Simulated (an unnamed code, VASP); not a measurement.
# HgF2: VASP beside the unnamed code

Wanted: the spread between two codes on one cell, functional and k mesh. The cell is taken from a series of runs on this material, whose earlier steps may have relaxed, scaled, displaced or heated it; both programs get it as it stands.

Main program and level: unnamed code; plane waves, with VASP 6.6.1 beside it; single point at PBEsol.

### 1. Starting point

The cell holds 12 atoms: 8 F and 4 Hg. Cell: a = 3.917 Å, b = 3.917 Å, c = 26.195 Å, α = 90.0°, β = 90.0°, γ = 120.0°. It derives from HgF2. The (1 1 1) slab of HgF2, cut from the database cell (so at first; earlier steps may have moved the atoms). Vacuum lies along c.

### 2. The unnamed code: single point, PBEsol

The unnamed code runs on its default PAW (the set named soft_2) files.

A single point gives forces, pressure and levels at one fixed geometry, so differences don't come from the geometry; what else differs is listed under the comparison.

File input.yaml:

```yaml
crystal:
  lattice:
    - [3.9173715678, 0.0, 0.0]
    - [-1.9586857839, 3.3925432938, 0.0]
    - [0.0, 0.0, 26.1948217196]
  atoms:
    - { symbol: F, position: [0.0, 0.0, 0.28631613] }
    - { symbol: F, position: [0.33333333, 0.66666667, 0.34736866] }
    - { symbol: F, position: [0.66666667, 0.33333333, 0.4084212] }
    - { symbol: F, position: [0.0, 0.0, 0.46947373] }
    - { symbol: F, position: [0.33333333, 0.66666667, 0.531804577] }
    - { symbol: F, position: [0.66666667, 0.33333333, 0.5931526423] }
    - { symbol: F, position: [0.0, 0.0, 0.6560284379] }
    - { symbol: F, position: [0.33333333, 0.66666667, 0.7162077306] }
    - { symbol: Hg, position: [0.66666667, 0.33333333, 0.3168424] }
    - { symbol: Hg, position: [0.33333333, 0.66666667, 0.43894747] }
    - { symbol: Hg, position: [0.0, 0.0, 0.56254155] }
    - { symbol: Hg, position: [0.66666667, 0.33333333, 0.6863936895] }
hamiltonian:
  xc: pbesol
  pseudopotentials: { kind: paw }
kpoints:
  mp_grid: { grid: [6, 6, 1] }
  band_path:
    path:
      - [0.0, 0.0, 0.0]
      - [0.03846, 0.0, 0.0]
      - [0.07692, 0.0, 0.0]
      - [0.15385, 0.0, 0.0]
      - [0.19231, 0.0, 0.0]
      - [0.26923, 0.0, 0.0]
      - [0.30769, 0.0, 0.0]
      - [0.34615, 0.0, 0.0]
      - [0.42308, 0.0, 0.0]
      - [0.46154, 0.0, 0.0]
      - [0.5, 0.0, 0.0]
      - [0.48718, 0.02564, 0.0]
      - [0.47436, 0.05128, 0.0]
      - [0.44872, 0.10256, 0.0]
      - [0.4359, 0.12821, 0.0]
      - [0.41026, 0.17949, 0.0]
      - [0.39744, 0.20513, 0.0]
      - [0.37179, 0.25641, 0.0]
      - [0.35897, 0.28205, 0.0]
      - [0.34615, 0.30769, 0.0]
      - [0.33333, 0.33333, 0.0]
      - [0.30769, 0.30769, 0.0]
      - [0.25641, 0.25641, 0.0]
      - [0.23077, 0.23077, 0.0]
      - [0.20513, 0.20513, 0.0]
      - [0.15385, 0.15385, 0.0]
      - [0.12821, 0.12821, 0.0]
      - [0.07692, 0.07692, 0.0]
      - [0.05128, 0.05128, 0.0]
      - [0.0, 0.0, 0.0]
    npoints: 1
scf:
  occupations: { method: gaussian, width: 0.05 }
  n_extra_bands: 12
efield:
  axis: 3
  dipole_correction: true
  ramp_width: 0.04
output:
  forces: true
  eigenvalues: true
```

Run with:

```console
> dft run input.yaml --threads 4 --pin off --max-ram 9216MiB --backend cpu --events-out ev --progress --plain --runs-dir out
```

Numbers of over 12 decimals in the logs are rounded to 6 here.

What it wrote:

```text
scf.n_extra_bands = 12 over 68 filled bands (N_el = 136.0): the run solves 80 bands
Engine: dft, aarch64-unknown-linux-gnu
Pseudopotentials: kind: paw
Pseudopotential: F, paw, valence charge 7, recommended cutoff 420 eV (normal), F.paw
Pseudopotential: Hg, paw, valence charge 20, recommended cutoff 420 eV (normal), Hg.paw
Functional definition: PBEsol
  exchange = pbesol_x
  correlation = pbesol_c
Crystal: 12 atoms, lattice volume = 348.125 Å³
Basis set: ecut = 420 eV, 6867 PW (Γ), exchange–correlation on 54×54×360 points (8 copies of the dense FFT grid, shifted against one another)
Bands: 80, of which v1, the nominal top of the filled ones, is band 68 counted from 1 (67 counted from 0)
Symmetry: 6 space group operations
Space group: P3m1 (ITA 156), of the structure as read, at distance tolerance 7.0e-5 Å
k-points: 7 of 36 (time reversal used)
Non-local potential: F, projectors of the file, l = 0: 2, l = 1: 2, l = 2: 1
Non-local potential: Hg, projectors of the file, l = 0: 3, l = 1: 2, l = 2: 2, l = 3: 1
PAW form: soft (Blöchl's): semilocal exchange-correlation on the pseudo side does not see the compensation charge
PAW frozen core: F, regenerated for the run's functional, and the local potential with it (the file was generated under x = pbe(κ = 0.804, μ = 0.219515), c = pbe(β = 0.066725))
PAW frozen core: Hg, regenerated for the run's functional, and the local potential with it (the file was generated under x = pbe(κ = 0.804, μ = 0.219515), c = pbe(β = 0.066725))
PAW one-centre angular grid: F, 110 points (default); XC on 64 Gauss nodes
PAW one-centre angular grid: Hg, 590 points (default); XC on 64 Gauss nodes
Initial density: superposition of atomic densities (neutral atoms: chi_scale 0, normalization atom), corrected by the library's trained network
Initial wavefunctions: pseudopotential atomic-orbital guess
Functional: x = pbesol(κ = 0.804, μ = 0.123457), c = pbesol(β = 0.046)
SCF iter   1: F=—  HF=-61069.668504 eV  |F-HF|=—  |Δ(HF+E_count)|=         —  Δρ=1.12e-2  dr2=2.87e-1  ethr=1.77e-3  p=0.005 e·Å  D=2.66e-3 V/Å  ΔV_dip=-0.07 eV  dr2_dipole=1.68e-6  V_vac-E_F(+/−)=7.23/7.30 eV  ⟨swp⟩=6.4  Hψ=2231  notcnv=0  defer=15
efield: sawtooth ramp at fractional position 0.9813 (placed from the atoms, in the widest stretch of the axis that holds none; the zero of the levels goes with the place), width 0.0400; the density the first Hamiltonian is built on has a dipole p = 0.005 e·Å; the dipole correction subtracts the counter field D = 2.66e-3 V/Å, which shifts the + side's vacuum level by -0.07 eV against the − side's; the planar-averaged density in the ramp window peaks in size at 5.6e-6 e/Å³
preconditioner: auto → Resta (q_TF=auto, 2.333 Å⁻¹)  ε∞=3.5  [insulator: Δε(μ)=0.938 eV  Ē_g=12.853 eV  σ=0.050 eV  W_gap=1.00  n_scr=84 (ndim 8)  ℏωp=20.3 eV  f_vac=0.525  D(μ)=0.00/eV (n_scr^D=0)  ε∞_Penn≈3.5  vacuum switching on, ρ_ref=1.2e-2 e/Å³]
SCF iter   2: F=—  HF=-61069.597317 eV  |F-HF|=—  |Δ(HF+E_count)|=   7.12e-2  Δρ=2.91e-3  dr2=1.49e-2  ethr=2.11e-4  p=0.005 e·Å  D=2.70e-3 V/Å  ΔV_dip=-0.07 eV  dr2_dipole=8.00e-8  V_vac-E_F(+/−)=7.37/7.44 eV  ⟨swp⟩=2.0  Hψ=1036  notcnv=0  defer=56
SCF iter   3: F=—  HF=-61069.594353 eV  |F-HF|=—  |Δ(HF+E_count)|=   2.96e-3  Δρ=7.86e-4  dr2=1.84e-3  ethr=1.09e-5  p=0.005 e·Å  D=2.77e-3 V/Å  ΔV_dip=-0.07 eV  dr2_dipole=2.26e-7  V_vac-E_F(+/−)=7.36/7.44 eV  ⟨swp⟩=2.0  Hψ=892  notcnv=0  defer=56
SCF iter   4: F=—  HF=-61069.594706 eV  |F-HF|=—  |Δ(HF+E_count)|=   3.53e-4  Δρ=3.72e-4  dr2=3.09e-4  ethr=1.36e-6  p=0.005 e·Å  D=2.76e-3 V/Å  ΔV_dip=-0.07 eV  dr2_dipole=3.35e-8  V_vac-E_F(+/−)=7.38/7.45 eV  ⟨swp⟩=2.0  Hψ=816  notcnv=0  defer=56
SCF iter   5: F=—  HF=-61069.594711 eV  |F-HF|=—  |Δ(HF+E_count)|=   4.81e-6  Δρ=1.64e-4  dr2=6.78e-5  ethr=2.27e-7  p=0.005 e·Å  D=2.81e-3 V/Å  ΔV_dip=-0.07 eV  dr2_dipole=3.90e-8  V_vac-E_F(+/−)=7.38/7.45 eV  ⟨swp⟩=2.0  Hψ=844  notcnv=0  defer=56
SCF iter   6: F=—  HF=-61069.594849 eV  |F-HF|=—  |Δ(HF+E_count)|=   1.38e-4  Δρ=4.26e-5  dr2=5.72e-6  ethr=4.99e-8  p=0.005 e·Å  D=2.79e-3 V/Å  ΔV_dip=-0.07 eV  dr2_dipole=6.63e-10  V_vac-E_F(+/−)=7.38/7.45 eV  ⟨swp⟩=2.0  Hψ=850  notcnv=0  defer=56
SCF iter   7: F=—  HF=-61069.594855 eV  |F-HF|=—  |Δ(HF+E_count)|=   5.91e-6  Δρ=3.82e-5  dr2=3.71e-6  ethr=4.21e-9  p=0.005 e·Å  D=2.79e-3 V/Å  ΔV_dip=-0.07 eV  dr2_dipole=4.13e-9  V_vac-E_F(+/−)=7.38/7.45 eV  ⟨swp⟩=2.0  Hψ=868  notcnv=0  defer=56
SCF iter   8: F=—  HF=-61069.594855 eV  |F-HF|=—  |Δ(HF+E_count)|=   1.76e-8  Δρ=1.11e-5  dr2=3.06e-7  ethr=2.73e-9  p=0.005 e·Å  D=2.79e-3 V/Å  ΔV_dip=-0.07 eV  dr2_dipole=4.64e-10  V_vac-E_F(+/−)=7.38/7.45 eV  ⟨swp⟩=2.0  Hψ=868  notcnv=0  defer=56
SCF iter   9: F=-61069.594855 eV  HF=-61069.594855 eV  |F-HF|=2.45e-8  |Δ(HF+E_count)|=   1.49e-7  Δρ=4.70e-6  dr2=5.37e-8  ethr=7.35e-11  p=0.005 e·Å  D=2.79e-3 V/Å  ΔV_dip=-0.07 eV  dr2_dipole=1.30e-10  V_vac-E_F(+/−)=7.38/7.45 eV  ⟨swp⟩=15.9  Hψ=2896  notcnv=0
SCF 1 converged in 9 iterations: F = -61069.594855 eV  dr2 = 5.37e-8
  greatest PAW one-centre occupation: 1.000 electrons in one spin orbital (limit 2), on the Hg atom at site 11 (counted from 0), in its partial waves of l = 0
NSCF: frozen V_eff on 30 k-points
efield: sawtooth ramp at fractional position 0.9813 (kept from the solve that this one continues, or follows in the run), width 0.0400; the density the first Hamiltonian is built on has a dipole p = 0.005 e·Å; the dipole correction subtracts the counter field D = 2.79e-3 V/Å, which shifts the + side's vacuum level by -0.07 eV against the − side's; the planar-averaged density in the ramp window peaks in size at 2.2e-6 e/Å³
SCF converged after 9 iterations
Free energy (F): -61069.594855 eV
Harris-Foulkes:  -61069.594855 eV  (|F-HF|=2.45e-8)
Internal energy: -61069.594855 eV  (E = F + TS)
E sigma→0 (E₀):  -61069.594855 eV
Fermi energy:    -0.196485 eV
Dipole field:    D = 0.002782 V/Å  (p = 0.005351 e·Å, saw-weighted, corrected)
Work function:   Φ+ = 7.3790 eV   Φ− = 7.4520 eV
Levels:          The Fermi level and band energies are counted from a zero that moves with the ramp; work functions are not
--- Per-component energies (eV) ---
  E_band       = -2985.034070
  E_kinetic    = 4039.900701
  E_local      = -161713.797290  (includes V_loc(G=0)·N_el)
  E_nonlocal   = 915.155605
  E_hartree    = 78951.302068
  E_xc         = -1488.390230
  E_vxc        = -1836.414713  (∫ρ·V_xc dr)
  E_paw        = -40750.788793  (= ΣΔE_a)
  E_vpaw       = -2292.498697  (= ΣTr[D̂ρ^β])
  E_aug_tail   = 0.019456  (compensation charges beyond the density's cutoff)
  E_efield     = 0.000007  (sawtooth field / dipole correction)
  E_vefield    = 0.001159  (∫n·V_field dr)
  E_ewald      = 58975.349474
  E_core_change = 1.654146  (= ΣΔE_core)
  E_smearing   = -0.000000  (= −TS)
  E_closure    = 0.000000  (closes the sum)
  Σ components = -61069.594855   (vs F -61069.594855, Δ=0.00e0)
--- Forces (eV/Å), atoms counted from 1 ---
  atom   1  F      0.00000000    -0.00000000     0.09284313
  atom   2  F      0.00000000     0.00000000    -0.08992945
  atom   3  F      0.00000000    -0.00000000     0.07343402
  atom   4  F      0.00000000     0.00000000     0.04570280
  atom   5  F      0.00000000    -0.00000000    -0.00867006
  atom   6  F      0.00000000     0.00000000    -0.01782549
  atom   7  F      0.00000000    -0.00000000    -0.01061137
  atom   8  F      0.00000000     0.00000000    -0.04147785
  atom   9  Hg    -0.00000000    -0.00000000    -0.10693853
  atom  10  Hg     0.00000000     0.00000000     0.10541884
  atom  11  Hg    -0.00000000     0.00000000    -0.01561756
  atom  12  Hg     0.00000000     0.00000000    -0.02635814
  max |Σ_I F_I| component: 2.96e-5 eV/Å
--- Band table (eV; the first three rows and the last of 7) ---
  k-point 0: bands = [... 64 lower, -0.7491, -0.7491, -0.7199, -0.7199, 0.3252, 0.9777, 2.0154, 3.1380, ... 8 higher]
  k-point 1: bands = [... 64 lower, -0.8972, -0.8539, -0.8065, -0.7776, 1.2060, 1.6410, 2.4526, 3.4097, ... 8 higher]
  k-point 2: bands = [... 64 lower, -0.9365, -0.9011, -0.8461, -0.8213, 2.7364, 2.9283, 3.3993, 3.9980, ... 8 higher]
  k-point 6: bands = [... 64 lower, -1.2826, -1.1972, -0.9607, -0.9186, 3.8887, 3.9063, 4.2057, 4.2780, ... 8 higher]
```

It took 21 s on 4 threads of Arm Neoverse V1, shared host; peak memory 1.1 GiB.

### 3. VASP: single point, PBEsol

The same cell, functional, mesh and smearing now go to VASP, with its own data sets and cutoff.

Lines of VASP's logs that name or quote its potential files are left out.

File INCAR:

```
SYSTEM = HgF2
PREC = Accurate
ENCUT = 790
EDIFF = 1E-06
NELM = 100
ISMEAR = 0
SIGMA = 0.05
LREAL = .FALSE.
ALGO = Normal
GGA = PS
NBANDS = 84
LORBIT = 11
LWAVE = .FALSE.
LCHARG = .FALSE.
KPAR = 4
ISIF = 0
LDIPOL = .TRUE.
IDIPOL = 3
DIPOL = 0.5 0.5 0.501
LVHAR = .TRUE.
```

File POSCAR:

```
HgF2
1.0
    3.9173715678      0.0000000000      0.0000000000
   -1.9586857839      3.3925432938      0.0000000000
    0.0000000000      0.0000000000     26.1948217196
F Hg
8 4
Direct
    0.0000000000      0.0000000000      0.2863161300
    0.3333333300      0.6666666700      0.3473686600
    0.6666666700      0.3333333300      0.4084212000
    0.0000000000      0.0000000000      0.4694737300
    0.3333333300      0.6666666700      0.5318045770
    0.6666666700      0.3333333300      0.5931526423
    0.0000000000      0.0000000000      0.6560284379
    0.3333333300      0.6666666700      0.7162077306
    0.6666666700      0.3333333300      0.3168424000
    0.3333333300      0.6666666700      0.4389474700
    0.0000000000      0.0000000000      0.5625415500
    0.6666666700      0.3333333300      0.6863936895
```

File KPOINTS:

```
Automatic mesh
0
Gamma
6 6 1
0 0 0
```

PAW data sets: F_GW and Hg_sv_GW (PBE family, release 64).

Run with:

```console
> mpirun -np 4 vasp_std
```

What it wrote:

```text
[banner, memory and clock lines left out]
running    4 mpi-ranks, on    1 nodes
 distrk:  each k-point on    1 cores,    4 groups
 distr:  one band on    1 cores,    1 groups

 POSCAR found type information on POSCAR F Hg
 POSCAR found :  2 types and      12 ions
|                                                                             |
|               ----> ADVICE to this user running VASP <----                  |
|                                                                             |
|     You enforced a specific xc type in the INCAR file but a different       |
|     [... a line on the potential file left out ...]
|     I HOPE YOU KNOW WHAT YOU ARE DOING!                                     |
|                                                                             |

 LDA part: xc-table for (Slater+PW92), standard interpolation
 POSCAR, INCAR and KPOINTS ok, starting setup
 FFT: planning ... GRIDC
 FFT: planning ... GRID_SOFT
 FFT: planning ... GRID
 WAVECAR not read
 entering main loop
       N       E                     dE             d eps       ncg     rms          rms(c)
DAV:   1     0.293588157301E+04    0.29359E+04   -0.93048E+04  1304   0.227E+03
DAV:   2     0.453162347330E+03   -0.24827E+04   -0.22438E+04  1184   0.786E+02
DAV:   3    -0.964865010496E+01   -0.46281E+03   -0.45170E+03  1832   0.299E+02
DAV:   4    -0.390581777373E+02   -0.29410E+02   -0.29026E+02  1616   0.111E+02
DAV:   5    -0.407289954888E+02   -0.16708E+01   -0.16683E+01  1792   0.269E+01    0.300E+01
DAV:   6    -0.347303441632E+02    0.59987E+01   -0.21636E+01  1688   0.345E+01    0.274E+01
DAV:   7    -0.346133955037E+02    0.11695E+00   -0.16010E+00  1440   0.833E+00    0.195E+01
DAV:   8    -0.345056637170E+02    0.10773E+00   -0.96460E-01  1512   0.676E+00    0.201E+00
DAV:   9    -0.344686950604E+02    0.36969E-01   -0.12232E-01  1728   0.326E+00    0.699E-01
DAV:  10    -0.344686317641E+02    0.63296E-04   -0.18516E-02  1540   0.873E-01    0.650E-01
DAV:  11    -0.344687860187E+02   -0.15425E-03   -0.92053E-04  1776   0.275E-01    0.194E-01
DAV:  12    -0.344688611301E+02   -0.75111E-04   -0.14532E-04  1740   0.102E-01    0.861E-02
DAV:  13    -0.344689016118E+02   -0.40482E-04   -0.16502E-05  1480   0.316E-02    0.264E-02
DAV:  14    -0.344689365553E+02   -0.34944E-04   -0.77686E-06  1300   0.186E-02    0.628E-03
DAV:  15    -0.344689544006E+02   -0.17845E-04   -0.17666E-06  1032   0.982E-03    0.365E-03
DAV:  16    -0.344689653861E+02   -0.10986E-04   -0.84735E-07   896   0.582E-03    0.315E-03
DAV:  17    -0.344689749494E+02   -0.95633E-05   -0.10328E-06   912   0.670E-03    0.151E-03
DAV:  18    -0.344689814691E+02   -0.65197E-05   -0.84345E-07   896   0.460E-03    0.900E-04
DAV:  19    -0.344689835921E+02   -0.21230E-05   -0.37838E-07   880   0.426E-03    0.170E-03
DAV:  20    -0.344689840945E+02   -0.50241E-06   -0.20980E-07   824   0.380E-03
   1 F= -.34468984E+02 E0= -.34468984E+02  d E =-.826378E-25
```

(Part 1 of 2 ends here.)

[Lines on the potential files, build, host, timing and source positions are cut from VASP's logs without a mark.]

[Logs are printed without paths, hosts, clocks, repeated set-up lines and the standing remarks that a program may print on its own settings, such as how far it seeks lower states.]

[Hosts, paths, dates, database ids (printed as entryN), source tags and the programs' standing remarks are cut or masked in the printed files.]
